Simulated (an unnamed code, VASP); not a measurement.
# AlN: VASP beside the unnamed code

Wanted: the spread between two codes on one cell, functional and k mesh. The cell is taken from a series of runs on this material, whose earlier steps may have relaxed, scaled, displaced or heated it; both programs get it as it stands.

Program: the unnamed code. Level of theory: plane waves, with VASP 6.6.1 beside it; LDA. Results are calculated unless marked as measured.

### 1. The starting structure

Symmetry: Imm2, No. 44, orthorhombic system. The conventional cell has a = 3.075 Å, b = 3.101 Å, c = 4.314 Å, α = 90.00°, β = 90.00°, γ = 90.00°. N has 4 Al at 1.88 to 1.89 Å nearest. Al has 4 N at 1.88 to 1.89 Å nearest. Farther neighbours and most contacts between anions are not listed.

### 2. VASP: zone-centre phonons, LDA, pair 1

Second derivatives magnify differences that forces hide, and they need a tight electronic threshold.

Lines of VASP's logs that name or quote its potential files are left out.

INCAR reads:

```
SYSTEM = AlN
PREC = Accurate
ENCUT = 600
EDIFF = 1E-08
NELM = 120
ISMEAR = 0
SIGMA = 0.01
LREAL = .FALSE.
ALGO = Normal
GGA = CA
NBANDS = 10
LORBIT = 11
LWAVE = .FALSE.
LCHARG = .FALSE.
ISIF = 2
IBRION = 8
LASPH = .TRUE.
GGA_COMPAT = .FALSE.
EFERMI = MIDGAP
KPAR = 2
```

POSCAR reads:

```
AlN
1.0
    0.0092853917      2.1834696183      2.1570966282
    2.1834696183      0.0092853917      2.1570966282
    2.1927550100      2.1927550100      0.0000000001
N Al
1 1
Direct
    0.2493861567      0.2493861567      0.2506138433
    0.0006138433      0.0006138433      0.9993861567
```

KPOINTS reads:

```
Automatic mesh
0
Gamma
12 12 12
0 0 0
```

The projector-augmented-wave data sets are N and Al (LDA family, release 64).

Command:

```bash
$ mpirun -np 2 vasp_std
```

Numbers of over 12 decimals in the logs are rounded to 6 here.

The log of the run:

```text
[banner, memory and clock lines left out]
running    2 mpi-ranks, on    1 nodes
 distrk:  each k-point on    1 cores,    2 groups
 distr:  one band on    1 cores,    1 groups

 POSCAR found type information on POSCAR N Al
 POSCAR found :  2 types and       2 ions
 LDA part: xc-table for (Slater(with rela. corr.)+CA(PZ))
 , standard interpolation
 POSCAR, INCAR and KPOINTS ok, starting setup
 FFT: planning ... GRIDC
 FFT: planning ... GRID_SOFT
 FFT: planning ... GRID
 WAVECAR not read
 entering main loop
       N       E                     dE             d eps       ncg     rms          rms(c)
DAV:   1     0.121463397487E+02    0.12146E+02   -0.44062E+03  5720   0.765E+02
DAV:   2    -0.180381918557E+02   -0.30185E+02   -0.28836E+02  6786   0.139E+02
DAV:   3    -0.189267099971E+02   -0.88852E+00   -0.88723E+00  6590   0.234E+01
DAV:   4    -0.189304643751E+02   -0.37544E-02   -0.37542E-02  6294   0.181E+00
DAV:   5    -0.189304962676E+02   -0.31892E-04   -0.31892E-04  6392   0.159E-01    0.871E+00
DAV:   6    -0.164492911513E+02    0.24812E+01   -0.13239E+01  5872   0.193E+01    0.298E+00
DAV:   7    -0.164036583946E+02    0.45633E-01   -0.93443E-02  6290   0.272E+00    0.193E+00
DAV:   8    -0.163748113556E+02    0.28847E-01   -0.29005E-02  5940   0.165E+00    0.359E-01
DAV:   9    -0.163744891901E+02    0.32217E-03   -0.11909E-03  6364   0.235E-01    0.180E-01
DAV:  10    -0.163745093201E+02   -0.20130E-04   -0.60006E-05  6086   0.594E-02    0.407E-02
DAV:  11    -0.163745080237E+02    0.12964E-05   -0.13702E-06  6300   0.890E-03    0.778E-03
DAV:  12    -0.163745080245E+02   -0.77057E-09   -0.53780E-08  6416   0.192E-03
   1 F= -.16374508E+02 E0= -.16374508E+02  d E =0.000000E+00
 Linear response reoptimize wavefunctions to high precision
DAV:   1    -0.163745080196E+02    0.48782E-08   -0.20893E-08  6276   0.101E-03
DAV:   2    -0.163745080196E+02   -0.30639E-10   -0.15690E-10  3208   0.123E-04
 Linear response DOF=           4
 Linear response progress:
  Degree of freedom:   1/  4
       N       E                     dE             d eps       ncg     rms          rms(c)
RMM:   1    -0.232127119459E+00   -0.23213E+00    0.19886E-01 33447   0.326E+00
RMM:   2    -0.232072830192E+00    0.54289E-04   -0.20729E-03 26956   0.392E-01    0.180E-01
RMM:   3    -0.232896215849E+00   -0.82339E-03   -0.68874E-04 25534   0.179E-01    0.895E-02
RMM:   4    -0.234694546672E+00   -0.17983E-02   -0.61265E-04 25862   0.164E-01    0.213E-02
RMM:   5    -0.234705622619E+00   -0.11076E-04   -0.16810E-05 29096   0.314E-02    0.193E-03
RMM:   6    -0.234722737680E+00   -0.17115E-04   -0.14860E-07 29842   0.289E-03    0.852E-04
RMM:   7    -0.234722878129E+00   -0.14045E-06   -0.28561E-08 29745   0.630E-04    0.591E-05
RMM:   8    -0.234721798179E+00    0.10800E-05   -0.54197E-08 30870   0.104E-04    0.269E-05
RMM:   9    -0.234721787111E+00    0.11068E-07   -0.68567E-08 30912   0.420E-05    0.237E-06
RMM:  10    -0.234721821351E+00   -0.34240E-07   -0.49483E-08 30764   0.238E-05    0.104E-06
RMM:  11    -0.234721818288E+00    0.30627E-08   -0.72417E-11 24194   0.220E-05    0.767E-08
 first order change of Fermi-energy   0.64930E-04
 force on displaced ion       1 direction 1 : -15.109   0.135  -0.001
 Linear response progress:
  Degree of freedom:   2/  4
       N       E                     dE             d eps       ncg     rms          rms(c)
RMM:   1    -0.232027299160E+00   -0.23203E+00    0.19607E-01 10670   0.325E+00
RMM:   2    -0.232034718377E+00   -0.74192E-05   -0.20402E-03  8725   0.388E-01    0.179E-01
RMM:   3    -0.232867292160E+00   -0.83257E-03   -0.67806E-04  8176   0.177E-01    0.891E-02
RMM:   4    -0.234662753644E+00   -0.17955E-02   -0.60672E-04  8284   0.162E-01    0.214E-02
RMM:   5    -0.234676215222E+00   -0.13462E-04   -0.16351E-05  9275   0.310E-02    0.202E-03
RMM:   6    -0.234692935638E+00   -0.16720E-04   -0.12653E-07  9475   0.287E-03    0.882E-04
RMM:   7    -0.234693149807E+00   -0.21417E-06   -0.69785E-09  9449   0.638E-04    0.598E-05
RMM:   8    -0.234692072463E+00    0.10773E-05   -0.41045E-09  9599   0.105E-04    0.260E-05
RMM:   9    -0.234692061382E+00    0.11081E-07   -0.44958E-09  9917   0.444E-05    0.255E-06
RMM:  10    -0.234692081244E+00   -0.19862E-07   -0.42170E-09  9503   0.257E-05    0.105E-06
RMM:  11    -0.234692081495E+00   -0.25085E-09   -0.74200E-09  7514   0.245E-05    0.686E-08
 first order change of Fermi-energy   0.32774E-02
 force on displaced ion       1 direction 3 :  -0.000  -0.000 -14.839
 Linear response progress:
  Degree of freedom:   3/  4
       N       E                     dE             d eps       ncg     rms          rms(c)
RMM:   1    -0.606213964387E-02   -0.60621E-02   -0.41536E-03 41555   0.688E-01
RMM:   2    -0.545064705234E-02    0.61149E-03   -0.24076E-04 26754   0.117E-01    0.895E-02
RMM:   3    -0.534943834559E-02    0.10121E-03   -0.57320E-05 28057   0.503E-02    0.484E-02
RMM:   4    -0.536287585215E-02   -0.13438E-04   -0.45703E-05 27895   0.473E-02    0.774E-03
RMM:   5    -0.536288500406E-02   -0.91519E-08   -0.90236E-07 28646   0.706E-03    0.726E-04
RMM:   6    -0.536194730516E-02    0.93770E-06   -0.24198E-08 28883   0.608E-04    0.320E-04
RMM:   7    -0.536101047476E-02    0.93683E-06   -0.50585E-08 29098   0.378E-04    0.269E-05
RMM:   8    -0.536102407270E-02   -0.13598E-07   -0.70437E-08 30372   0.374E-05    0.100E-05
RMM:   9    -0.536101696621E-02    0.71065E-08    0.15987E-08 30452   0.116E-05    0.717E-07
 first order change of Fermi-energy   0.10693E-04
 force on displaced ion       2 direction 1 : -15.108   0.138  -0.000
 Linear response progress:
  Degree of freedom:   4/  4
       N       E                     dE             d eps       ncg     rms          rms(c)
RMM:   1    -0.591033231213E-02   -0.59103E-02   -0.39612E-03 12985   0.676E-01
RMM:   2    -0.538544993992E-02    0.52488E-03   -0.21350E-04  8623   0.114E-01    0.886E-02
RMM:   3    -0.528636388083E-02    0.99086E-04   -0.49829E-05  8954   0.494E-02    0.480E-02
RMM:   4    -0.529758290391E-02   -0.11219E-04   -0.40885E-05  8933   0.464E-02    0.772E-03
RMM:   5    -0.529768942551E-02   -0.10652E-06   -0.65981E-07  9126   0.629E-03    0.122E-03
RMM:   6    -0.529689317863E-02    0.79625E-06   -0.36693E-08  9221   0.101E-03    0.411E-04
RMM:   7    -0.529572097288E-02    0.11722E-05    0.94827E-09  9224   0.497E-04    0.285E-05
RMM:   8    -0.529574001266E-02   -0.19040E-07   -0.51929E-10  9432   0.489E-05    0.162E-05
RMM:   9    -0.529573620869E-02    0.38040E-08   -0.13802E-10  9647   0.147E-05    0.766E-07
 first order change of Fermi-energy  -0.25767E-02
 force on displaced ion       2 direction 3 :  -0.000  -0.000 -14.840
 Linear response finished
```

From OUTCAR (step 2):

```text
ion  position               nearest neighbor table
   1  0.249  0.249  0.251-   2 1.88   2 1.88   2 1.89   2 1.89
   2  0.001  0.001  0.999-   1 1.88   1 1.88   1 1.89   1 1.89

  LATTYP: Found a body centered orthorhombic cell.
 ALAT       =     3.0747608204
 B/A-ratio  =     1.0085414949
 C/A-ratio  =     1.4030988127

 Subroutine GETGRP returns: Found  4 space group operations
 (whereof  4 operations were pure point group operations)

The static configuration has the point symmetry C_2v.

 Found    280 irreducible k-points:

   k-points           NKPTS =    280   k-points in BZ     NKDIM =    280   number of bands    NBANDS=     10

   dimension x,y,z NGX =    28 NGY =   28 NGZ =   28
   dimension x,y,z NGXF=    56 NGYF=   56 NGZF=   56

   ENCUT  =  600.0 eV  44.10 Ry    6.64 a.u.   6.13  6.13  6.19*2*pi/ulx,y,z

   NELECT =       8.0000    total number of electrons

 k-points in reciprocal lattice and weights: Automatic mesh
   0.00000000  0.00000000  0.00000000       0.001
   0.08333333 -0.00000000  0.00000000       0.002
   0.16666667 -0.00000000 -0.00000000       0.002
   0.25000000  0.00000000  0.00000000       0.002
   0.33333333  0.00000000  0.00000000       0.002
   0.41666667  0.00000000 -0.00000000       0.002
   0.50000000  0.00000000  0.00000000       0.001
   0.08333333  0.08333333 -0.00000000       0.001
   0.16666667  0.08333333 -0.00000000       0.002
[...]
0.25000000  0.25000000  0.50000000       0.001
  -0.25000000  0.25000000  0.50000000       0.001

 average (electrostatic) potential at core
       1 -59.7614       2 -69.7331

  Total       -0.1288206     -0.1288206      0.0702427     -0.2028655     -0.0000000     -0.0000000
  in kB      -10.0348252    -10.0348252      5.4717468    -15.8027503     -0.0000000     -0.0000000
  external PRESSURE =      -4.8659678 kB  Pullay stress =       0.0000000 kB

  energy-cutoff  :      600.00
  volume of cell :       20.57
      direct lattice vectors                 reciprocal lattice vectors
     0.009285392  2.183469618  2.157096628    -0.229971312  0.229971312  0.231793047
     2.183469618  0.009285392  2.157096628     0.229971312 -0.229971312  0.231793047
     2.192755010  2.192755010  0.000000000     0.228023650  0.228023650 -0.231793047

 POSITION                                       TOTAL-FORCE (eV/Angst)
 -----------------------------------------------------------------------------------
      1.09638      1.09638      1.07590        -0.000000     -0.000000     -0.001878
      2.19276      2.19276      0.00265         0.000000      0.000000      0.001878
 -----------------------------------------------------------------------------------
    total drift:                               -0.000000     -0.000000     -0.000145

 Eigenvectors and eigenvalues of the dynamical matrix
 ----------------------------------------------------

   1 f  =   20.104866 THz   126.322601 2PiTHz  670.626158 cm-1    83.147009 meV
             X         Y         Z           dx          dy          dz
      1.096378  1.096378  1.075900    -0.573739    0.573739    0.000000
      2.192755  2.192755  0.002648     0.413307   -0.413307   -0.000000

   2 f  =   19.924449 THz   125.189008 2PiTHz  664.608096 cm-1    82.400865 meV
             X         Y         Z           dx          dy          dz
      1.096378  1.096378  1.075900     0.573769    0.573769    0.000000
      2.192755  2.192755  0.002648    -0.413267   -0.413267   -0.000000

   3 f  =   19.835457 THz   124.629852 2PiTHz  661.639629 cm-1    82.032822 meV
             X         Y         Z           dx          dy          dz
      1.096378  1.096378  1.075900     0.000000    0.000000   -0.811389
      2.192755  2.192755  0.002648    -0.000000   -0.000000    0.584507

   4 f/i=    0.000176 THz     0.001107 2PiTHz    0.005879 cm-1     0.000729 meV
             X         Y         Z           dx          dy          dz
      1.096378  1.096378  1.075900     0.413307   -0.413307    0.000000
      2.192755  2.192755  0.002648     0.573739   -0.573739    0.000000

   5 f/i=    0.000216 THz     0.001355 2PiTHz    0.007194 cm-1     0.000892 meV
             X         Y         Z           dx          dy          dz
      1.096378  1.096378  1.075900    -0.000000    0.000000    0.584507
      2.192755  2.192755  0.002648    -0.000000    0.000000    0.811389

   6 f/i=    0.001248 THz     0.007838 2PiTHz    0.041613 cm-1     0.005159 meV
             X         Y         Z           dx          dy          dz
      1.096378  1.096378  1.075900    -0.413267   -0.413266   -0.000000
      2.192755  2.192755  0.002648    -0.573769   -0.573769   -0.000000

 ELASTIC MODULI CONTR FROM IONIC RELAXATION (kBar)
 Direction    XX          YY          ZZ          XY          YZ          ZX
 --------------------------------------------------------------------------------
 XX          -0.2282     -0.2282     -0.4495     10.0888      0.0000      0.0000
 YY          -0.2282     -0.2282     -0.4495     10.0888      0.0000      0.0000
 ZZ          -0.4495     -0.4495     -0.8854     19.8744     -0.0000     -0.0000
 XY          10.0888     10.0888     19.8744   -446.0976     -0.0000     -0.0000
 YZ           0.0000      0.0000     -0.0000     -0.0000   -431.8914     22.6611
 ZX           0.0000      0.0000     -0.0000     -0.0000     22.6611   -426.1939
 --------------------------------------------------------------------------------
```

### 3. The unnamed code: zone-centre phonons, LDA, pair 1

The unnamed code runs on its PAW soft_1 files.

The same cell, functional (in two slightly different forms) and mesh now go to the unnamed code, which takes its cutoff from its data sets.

input.yaml reads:

```yaml
crystal:
  lattice:
    - [0.0092853917, 2.1834696183, 2.1570966282]
    - [2.1834696183, 0.0092853917, 2.1570966282]
    - [2.19275501, 2.19275501, 1.0e-10]
  atoms:
    - { symbol: "N", position: [0.2493861567, 0.2493861567, 0.2506138433] }
    - { symbol: Al, position: [0.0006138433, 0.0006138433, -0.0006138433] }
kpoints:
  mp_grid: { grid: [12, 12, 12] }
hamiltonian:
  xc: lda
  pseudopotentials: { kind: paw, paw: { folder: soft_1 }, xc_functional: pbe }
scf:
  occupations: { method: fixed }
output:
  eigenvalues: true
phonons:
  method: dfpt
```

Command:

```bash
$ dft run input.yaml --threads 4 --pin off --max-ram 10240MiB --backend cpu --events-out ev --progress --plain --runs-dir out
```

The log of the run:

```text
zone centre: on kpoints.mp_grid the ground state, and the responses unless they are solved on pairs of k-points, stand on 476 of the mesh's 1728 k-points, reduced under 2 symmetry operations, with k and −k counted as one. Each operation leaves every solved displacement unchanged or reverses it
Engine: dft, aarch64-unknown-linux-gnu
Pseudopotentials: kind: paw
Pseudopotential: N, paw, valence charge 5, recommended cutoff 420 eV (normal), soft_1/N.paw
Pseudopotential: Al, paw, valence charge 3, recommended cutoff 420 eV (normal), soft_1/Al.paw
Functional definition: SPW92
  exchange = slater_x
  correlation = pw_c
Crystal: 2 atoms, lattice volume = 20.568 Å³
Basis set: ecut = 420 eV, 411 PW (Γ), exchange–correlation on 48×48×48 points (8 copies of the dense FFT grid, shifted against one another)
Bands: 8, of which v1, the nominal top of the filled ones, is band 4 counted from 1 (3 counted from 0)
Symmetry: 4 space group operations
k-points: 476 of 1728 (irreducible under 2 space group operations, time reversal used)
Non-local potential: N, projectors of the file, l = 0: 2, l = 1: 2, l = 2: 1
Non-local potential: Al, projectors of the file, l = 0: 2, l = 1: 2, l = 2: 1
PAW form: soft (Blöchl's): semilocal exchange-correlation on the pseudo side does not see the compensation charge
PAW frozen core: N, regenerated for the run's functional, and the local potential with it (the file was generated under x = pbe(κ = 0.804, μ = 0.219515), c = pbe(β = 0.066725))
PAW frozen core: Al, regenerated for the run's functional, and the local potential with it (the file was generated under x = pbe(κ = 0.804, μ = 0.219515), c = pbe(β = 0.066725))
PAW one-centre angular grid: N, 110 points (default); XC on 64 Gauss nodes
PAW one-centre angular grid: Al, 110 points (default); XC on 64 Gauss nodes
Initial density: superposition of atomic densities (chi_scale 0.1, normalization cell, long waves kept (reshape's long-wave potential 0.00 eV rms))
Initial wavefunctions: pseudopotential atomic-orbital guess
Functional: x = slater, c = lda
SCF iter   1: F=—  HF=-891.316422 eV  |F-HF|=—  |Δ(HF+E_count)|=         —  Δρ=1.36e-1  dr2=4.62e0  ethr=3.10e-3  ⟨swp⟩=4.1  Hψ=24781  notcnv=0  defer=10
preconditioner: auto → none  [insulator: Δε(μ)=5.548 eV  Ē_g=16.556 eV  n_scr=0 (ndim 8)  ℏωp=23.2 eV  f_vac=0.000  ε∞_Penn≈3.0]
SCF iter   2: F=—  HF=-890.057613 eV  |F-HF|=—  |Δ(HF+E_count)|=    1.26e0  Δρ=7.76e-2  dr2=7.58e-1  ethr=3.10e-3  ⟨swp⟩=2.7  Hψ=11871  notcnv=0  defer=700
SCF iter   3: F=—  HF=-889.829562 eV  |F-HF|=—  |Δ(HF+E_count)|=   2.28e-1  Δρ=2.21e-2  dr2=5.18e-2  ethr=3.10e-3  ⟨swp⟩=2.4  Hψ=8258  notcnv=0  defer=808
SCF iter   4: F=—  HF=-889.809267 eV  |F-HF|=—  |Δ(HF+E_count)|=   2.03e-2  Δρ=8.68e-4  dr2=4.96e-5  ethr=6.48e-4  ⟨swp⟩=2.0  Hψ=5393  notcnv=0  defer=952
SCF iter   5: F=—  HF=-889.809237 eV  |F-HF|=—  |Δ(HF+E_count)|=   3.04e-5  Δρ=2.73e-4  dr2=5.58e-6  ethr=6.20e-7  ⟨swp⟩=2.0  Hψ=5716  notcnv=0  defer=936
SCF iter   6: F=—  HF=-889.809234 eV  |F-HF|=—  |Δ(HF+E_count)|=   3.23e-6  Δρ=2.66e-5  dr2=6.91e-8  ethr=6.97e-8  ⟨swp⟩=2.0  Hψ=5712  notcnv=0  defer=45
SCF iter   7: F=—  HF=-889.809234 eV  |F-HF|=—  |Δ(HF+E_count)|=   1.73e-7  Δρ=4.47e-6  dr2=1.80e-9  ethr=8.64e-10  ⟨swp⟩=2.0  Hψ=5405  notcnv=0  defer=17
SCF iter   8: F=-889.809234 eV  HF=-889.809234 eV  |F-HF|=3.24e-11  |Δ(HF+E_count)|=  1.89e-10  Δρ=7.01e-7  dr2=5.73e-11  ethr=1.25e-12  ⟨swp⟩=5.8  Hψ=17439  notcnv=0
SCF 1 converged in 8 iterations: F = -889.809234 eV  dr2 = 5.73e-11
  greatest PAW one-centre occupation: 0.783 electrons in one spin orbital (limit 2), on the N atom at site 0 (counted from 0), in its partial waves of l = 0
DFPT response loops at Γ: preconditioner auto → none (the input reference at scf.mixing.eps_inf says where Resta's filter doesn't serve); β = 0.50; Broyden in place of MSR1
SCF converged after 8 iterations
Free energy (F): -889.809234 eV
Harris-Foulkes:  -889.809234 eV  (|F-HF|=3.24e-11)
Internal energy: -889.809234 eV  (E = F + TS)
E sigma→0 (E₀):  -889.809234 eV
Fermi energy:    6.836976 eV
--- Per-component energies (eV) ---
  E_band       = 14.185699
  E_kinetic    = 156.560149
  E_local      = -208.500611  (includes V_loc(G=0)·N_el)
  E_nonlocal   = 46.711810
  E_hartree    = 75.846488
  E_xc         = -98.054429
  E_vxc        = -106.740403  (∫ρ·V_xc dr)
  E_paw        = -564.621852  (= ΣΔE_a)
  E_vpaw       = -25.539112  (= ΣTr[D̂ρ^β])
  E_aug_tail   = 0.000843  (compensation charges beyond the density's cutoff)
  E_ewald      = -297.887393
  E_core_change = 0.135761  (= ΣΔE_core)
  E_smearing   = -0.000000  (= −TS)
  E_closure    = -0.000000  (closes the sum)
  Σ components = -889.809234   (vs F -889.809234, Δ=0.00e0)
--- Band table (eV; the first three rows and the last of 476) ---
  k-point 0: bands = ["-8.0818", "6.7519", "6.8243", "6.8370", "11.1442", "19.1800", "19.2790", "19.4007"]
  k-point 1: bands = ["-7.9770", "6.1946", "6.7781", "6.7851", "11.6178", "18.9424", "19.3569", "19.4896"]
  k-point 2: bands = ["-7.6730", "4.9290", "6.6818", "6.6901", "12.5367", "18.3369", "19.4633", "19.4944"]
  k-point 475: bands = ["-5.2240", "1.8987", "4.8776", "5.0018", "10.0121", "15.1772", "20.8722", "22.3423"]
--- Phonons (Γ-DFPT): 4 representative perturbations + reference, on 476 of 1728 k-points (Σ response iterations 12) ---
  k mesh reduced under 2 symmetry operations, with k and −k counted as one. Each operation leaves every solved displacement unchanged or reverses it
  ASR residual: 2.193e-4 → 0.000e0 eV/Å²; symmetrization residual: 2.977e-7 eV/Å²
  ASR residual per site (eV/Å²): 2.19e-4 5.41e-5
  Γ frequencies (cm⁻¹): 0.00 0.00 0.00 656.16 658.97 665.02
  non-analytic LO–TO correction: not included (Born effective charges unavailable; polar crystals: no LO–TO splitting at Γ)
```

Wall time 6.3 s (4 threads of Arm Neoverse V2, shared host); peak memory 0.46 GiB.

### 4. Comparison

Known differences besides the potentials themselves: the two LDA forms differ slightly; fixed occupations in the unnamed code, narrow Gaussian smearing in VASP; the cutoff is 420 eV in the unnamed code and 600 eV in VASP; VASP's log shows a relativistic correction to its local exchange, the unnamed code's none. Total energies have different zeros and are not compared.

Both answers:

```csv
quantity,unnamed code,VASP,difference
optical mode 1 (cm⁻¹),656.2,661.6,-0.83 %
optical mode 2 (cm⁻¹),659.0,664.6,-0.85 %
optical mode 3 (cm⁻¹),665.0,670.6,-0.84 %
```

Modes are paired by rising frequency, not by their patterns, so a pair may set unlike modes beside each other; they are those without the splitting of longitudinal modes.

(Part 1 of 2 ends here.)

[Lines on the potential files, build, host, timing and source positions are cut from VASP's logs without a mark.]

[Logs are printed without paths, hosts, clocks, repeated set-up lines and the standing remarks that a program may print on its own settings, such as how far it seeks lower states.]

[Hosts, paths, dates, database ids (printed as entryN), source tags and the programs' standing remarks are cut or masked in the printed files.]

[VASP runs that did not converge can be left out without a line of their own.]
